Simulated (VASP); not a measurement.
# TiSeS (P3m1) in VASP: a series of runs

TiSeS is run at these levels: PBEsol; tasks: single point.

All numbers are computed with VASP 6.6.1; they aren't measurements. Logs are shortened: lines on timing, memory, paths and dates and some standing lists are left out, and cuts for length are marked.

### Step 1. The cell of the first run

Symmetry: P3m1, No. 156, trigonal system. The conventional cell has a = 3.534 Å, b = 3.534 Å, c = 6.263 Å, α = 90.00°, β = 90.00°, γ = 120.00°. Within 3.2 Å of Ti (site symmetry 3m) lie 3 S at 2.45 Å and 3 Se at 2.60 Å. Within 3.6 Å of Se (site symmetry 3m) lie 3 Ti at 2.60 Å and 6 Se at 3.53 Å and 3 S at 3.59 Å. Within 3.2 Å of S (site symmetry 3m) lie 3 Ti at 2.45 Å.

### Step 2. Single point, PBEsol

INCAR

```
PREC     = Accurate       # precision mode
ENCUT    = 500            # plane-wave cutoff, eV
EDIFF    = 1E-6           # SCF threshold, eV
ISMEAR   = -1             # smearing method
SIGMA    = 0.1            # smearing width, eV
LREAL    = F              # projectors in reciprocal space
LASPH    = T              # aspherical terms in the spheres
NELM     = 120            # most SCF steps
ALGO     = Normal         # electronic algorithm
ISIF     = 2              # what is computed and relaxed
LWAVE    = F              # write WAVECAR
LCHARG   = T              # write CHGCAR
GGA      = PS             # functional
LELF     = T              # ELF
LVHAR    = T            
NBANDS   = 19             # bands
GGA_COMPAT= F
```

KPOINTS

```
Automatic mesh
0
Gamma
  6 6 4
```

POSCAR

```
TiSeS
1.0
    3.5341735536      0.0000000000      0.0000000000
   -1.7670817110      3.0606836378      0.0000000000
    0.0000000000      0.0000000000      6.2632399869
Ti Se S
1 1 1
Direct
    0.3333333333      0.6666666667      0.9859800000
    0.6666666667      0.3333333333      0.2432100000
    0.0000000000      0.0000000000      0.7708100000
```

Potentials or basis: VASP PAW PBE potentials, release 64 (Ti_sv, Se, S).

The run is started by

```bash
$ cat potpaw_PBE.64/Ti_sv/POTCAR potpaw_PBE.64/Se/POTCAR potpaw_PBE.64/S/POTCAR > POTCAR
$ mpirun -np 1 vasp_std > vasp.out
```

OUTCAR:

```text
PREC = Accurate
   ENCUT = 500
   EDIFF = 1E-6
   ISMEAR = -1
   LREAL = F
   LASPH = T
   NELM = 120
   ISIF = 2
   GGA = PS

 ion  position               nearest neighbor table
   1  0.333  0.667  0.986-   3 2.45   3 2.45   3 2.45   2 2.60   2 2.60   2 2.60
   2  0.667  0.333  0.243-   1 2.60   1 2.60   1 2.60
   3  0.000  0.000  0.771-   1 2.45   1 2.45   1 2.45

  LATTYP: Found a hexagonal cell.
 ALAT       =     3.5341735536
 C/A-ratio  =     1.7721936662

  Lattice vectors:

 A1 = (   3.5341735536,   0.0000000000,   0.0000000000)
 A2 = (  -1.7670817110,   3.0606836378,   0.0000000000)
 A3 = (   0.0000000000,   0.0000000000,   6.2632399869)

Analysis of symmetry for initial positions (statically):
=====================================================================
 Subroutine PRICEL returns:
 Original cell was already a primitive cell.

 Routine SETGRP: Setting up the symmetry group for a
 hexagonal supercell.

 Subroutine GETGRP returns: Found  6 space group operations
 (whereof  6 operations were pure point group operations)
 out of a pool of 24 trial point group operations.

The static configuration has the point symmetry C_3v.

Analysis of symmetry for dynamics (positions and initial velocities):
=====================================================================
 Subroutine PRICEL returns:
 Original cell was already a primitive cell.

 Routine SETGRP: Setting up the symmetry group for a
 hexagonal supercell.

 Subroutine GETGRP returns: Found  6 space group operations
 (whereof  6 operations were pure point group operations)
 out of a pool of 24 trial point group operations.

The dynamic configuration has the point symmetry C_3v.

 Subroutine INISYM returns: Found  6 space group operations
 (whereof  6 operations are pure point group operations),
 and found     1 'primitive' translations

----------------------------------------------------------------------------------------

                                     Primitive cell

  volume of cell :      67.7494

[... 80 lines left out ...]
   PREC   = accura    normal or accurate (medium, high low for compatibility)
   ISTART =      0    job   : 0-new  1-cont  2-samecut
   ICHARG =      2    charge: 1-file 2-atom 10-const
   ISPIN  =      1    spin polarized calculation?
   LNONCOLLINEAR =      F non collinear calculations
   LSORBIT =      F    spin-orbit coupling
   LASPH  =      T    aspherical Exc in radial PAW
   ENCUT  =  500.0 eV  36.75 Ry    6.06 a.u.   6.44  6.44 11.42*2*pi/ulx,y,z
   NELM   =    120;   NELMIN=  2; NELMDL= -5     # of ELM steps
   EDIFF  = 0.1E-05   stopping-criterion for ELM
   LREAL  =      F    real-space projection
   EDIFFG = 0.1E-04   stopping-criterion for IOM
   NSW    =      0    number of steps for IOM
   IBRION =     -1    ionic relax: 0-MD 1-quasi-New 2-CG
   NFREE  =      0    steps in history (QN), initial steepest desc. (CG)
   ISIF   =      2    stress and relaxation
   ISYM   =      2    0-nonsym 1-usesym 2-fastsym
   POTIM  = 0.5000    time-step for ionic-motion
   TEBEG  =    0.0;   TEEND  =   0.0 temperature during run
   PSTRESS=    0.0 pullay stress
   NELECT =      24.0000    total number of electrons
   NUPDOWN=      -1.0000    fix difference up-down
   EMIN   =  10.00;   EMAX   =-10.00  energy-range for DOS
   EFERMI =   0.00;   METHOD = LEGACY
   ISMEAR =    -1;   SIGMA  =   0.10  broadening in eV -4-tet -1-fermi 0-gaus
   EFERMI_NEDOS =   21; number of points for ismear=-14 and -15
   IALGO  =     38    algorithm
   IMIX   =      4    mixing-type and parameters
     AMIX     =   0.40;   BMIX     =  1.00
     AMIX_MAG =   1.60;   BMIX_MAG =  1.00
  volume/ion in A,a.u.               =      22.58       152.40
  Fermi-wavevector in a.u.,A,eV,Ry     =   1.158360  2.188983 18.256260  1.341797
  Thomas-Fermi vector in A             =   2.294963
   LORBIT       =      0    0 simple, 1 ext, 2 COOP (PROOUT), +10 PAW based schemes
   GGA     = PS    functional components
   LHFCALC =     F    Hartree Fock is set to
   AEXX    =    0.0000 exact exchange contribution
   IVDW    =     0    specifies the selected vdW correction
   LEPSILON=     F    determine dielectric tensor
   LRPA    =     F    only Hartree local field effects (RPA)
 non-spin polarized calculation
  energy-cutoff  :      500.00
  volume of cell :       67.75
 maximum number of plane-waves:      1762
 NGX is ok and might be reduce to    28
   NGX = 13   NGY = 13   NGZ = 23

 number of electron      24.0000002 magnetization

 Free energy of the ion-electron system (eV)
  ---------------------------------------------------
  ext. energy  EPLUGINS =         0.00000000
  ---------------------------------------------------
  free energy    TOTEN  =       -20.20762098 eV

  energy without entropy =      -20.17751159  energy(sigma->0) =      -20.19256628

 E-fermi :   3.9985     XC(G=0):  -9.6516

 val. band max:        3.9883715934   @ k =   0.5000  -0.0000   0.5000
 cond. band min:       4.0847528131   @ k =   0.5000  -0.0000   0.2500
 fundamental gap:      0.0963812197
 Fermi energy:         3.9984634923

 k-point     1 :       0.0000    0.0000    0.0000
  band No.  band energies     occupation
      1     -53.5025      2.00000
      2     -29.8133      2.00000
      3     -29.8019      2.00000
      4     -29.8019      2.00000
      5      -9.5697      2.00000
      6      -8.3106      2.00000
[... 505 lines left out ...]
      6      -7.9352      2.00000
[... 11 lines left out ...]
     18      11.0003      0.00000
     19      11.2817      0.00000

------------------------ aborting loop because EDIFF is reached ----------------------------------------

  FORCE on cell =-STRESS in cart. coord.  units (eV):
  Direction    XX          YY          ZZ          XY          YZ          ZX
  --------------------------------------------------------------------------------------
  -------------------------------------------------------------------------------------
  Total       -2.7226894     -2.7226887     -1.5150609     -0.0000045     -0.0000000      0.0000000
  in kB      -64.3877608    -64.3877422    -35.8290519     -0.0001066     -0.0000000      0.0000000
  external PRESSURE =     -54.8681849 kB  Pullay stress =       0.0000000 kB

 VOLUME and BASIS-vectors are now :
 -----------------------------------------------------------------------------
  energy-cutoff  :      500.00
  volume of cell :       67.75
      direct lattice vectors                 reciprocal lattice vectors
     3.534173554  0.000000000  0.000000000     0.282951583  0.163361728  0.000000000
    -1.767081711  3.060683638  0.000000000     0.000000000  0.326724392  0.000000000
     0.000000000  0.000000000  6.263239987     0.000000000  0.000000000  0.159661773

 POSITION                                       TOTAL-FORCE (eV/Angst)
 -----------------------------------------------------------------------------------
      0.00000      2.04046      6.17543        -0.000000      0.000000     -0.173585
      1.76709      1.02023      1.52328         0.000000     -0.000000     -0.303100
      0.00000      0.00000      4.82777         0.000000     -0.000000      0.476684
 -----------------------------------------------------------------------------------
    total drift:                               -0.000005     -0.000000      0.000273

  FREE ENERGIE OF THE ION-ELECTRON SYSTEM (eV)
  ---------------------------------------------------
  free  energy   TOTEN  =       -20.2076209798 eV

  energy  without entropy=      -20.1775115898  energy(sigma->0) =      -20.19256628
```

Run time: 44 s. Hardware: 1 thread of Intel Xeon 8481C, shared host; peak memory 0.2 GiB.

What came out:

```yaml
Free_energy: -20.2076 eV
Pressure: -5.5 GPa
Largest_force: 0.477 eV/Å
Band_gap_on_the_k_mesh: zero (bands 12 and 13 overlap by 0.28 eV)
```

Forces on the atoms (eV/Å):
```
Ti   0.000  0.000 -0.174
Se   0.000  0.000 -0.303
S    0.000  0.000  0.477
```

Stress tensor (GPa, compression positive):
```
-6.44  0.00  0.00
 0.00 -6.44  0.00
 0.00  0.00 -3.58
```

Levels at points of the mesh, in eV from the Fermi level:
```
           k point  band 9  band 10  band 11  band 12  band 13  band 14  band 15  band 16
(0.00, 0.00, 0.00)   -2.65    -0.46     0.27     0.27     0.40     0.40     0.87     3.34
(0.50, 0.00, 0.00)   -2.78    -2.60    -2.27    -1.28     0.15     1.28     1.61     3.30
(0.00, 0.00, 0.50)   -2.63    -2.16     0.19     0.19     0.40     0.40     1.21     3.48
(0.50, 0.00, 0.50)   -2.67    -2.67    -1.49    -1.14    -0.01     1.28     1.58     3.19
```

Caveat: the cell stands under tension; the PAW data sets were made with another functional, which shifts forces and pressure a little; this functional lacks dispersion, which binds layers or chains, so the pressure and a relaxed spacing across them are unreliable.

[end of part 1 of 3]

The gap in the log of VASP goes by the Fermi energy; the results here count the filled bands.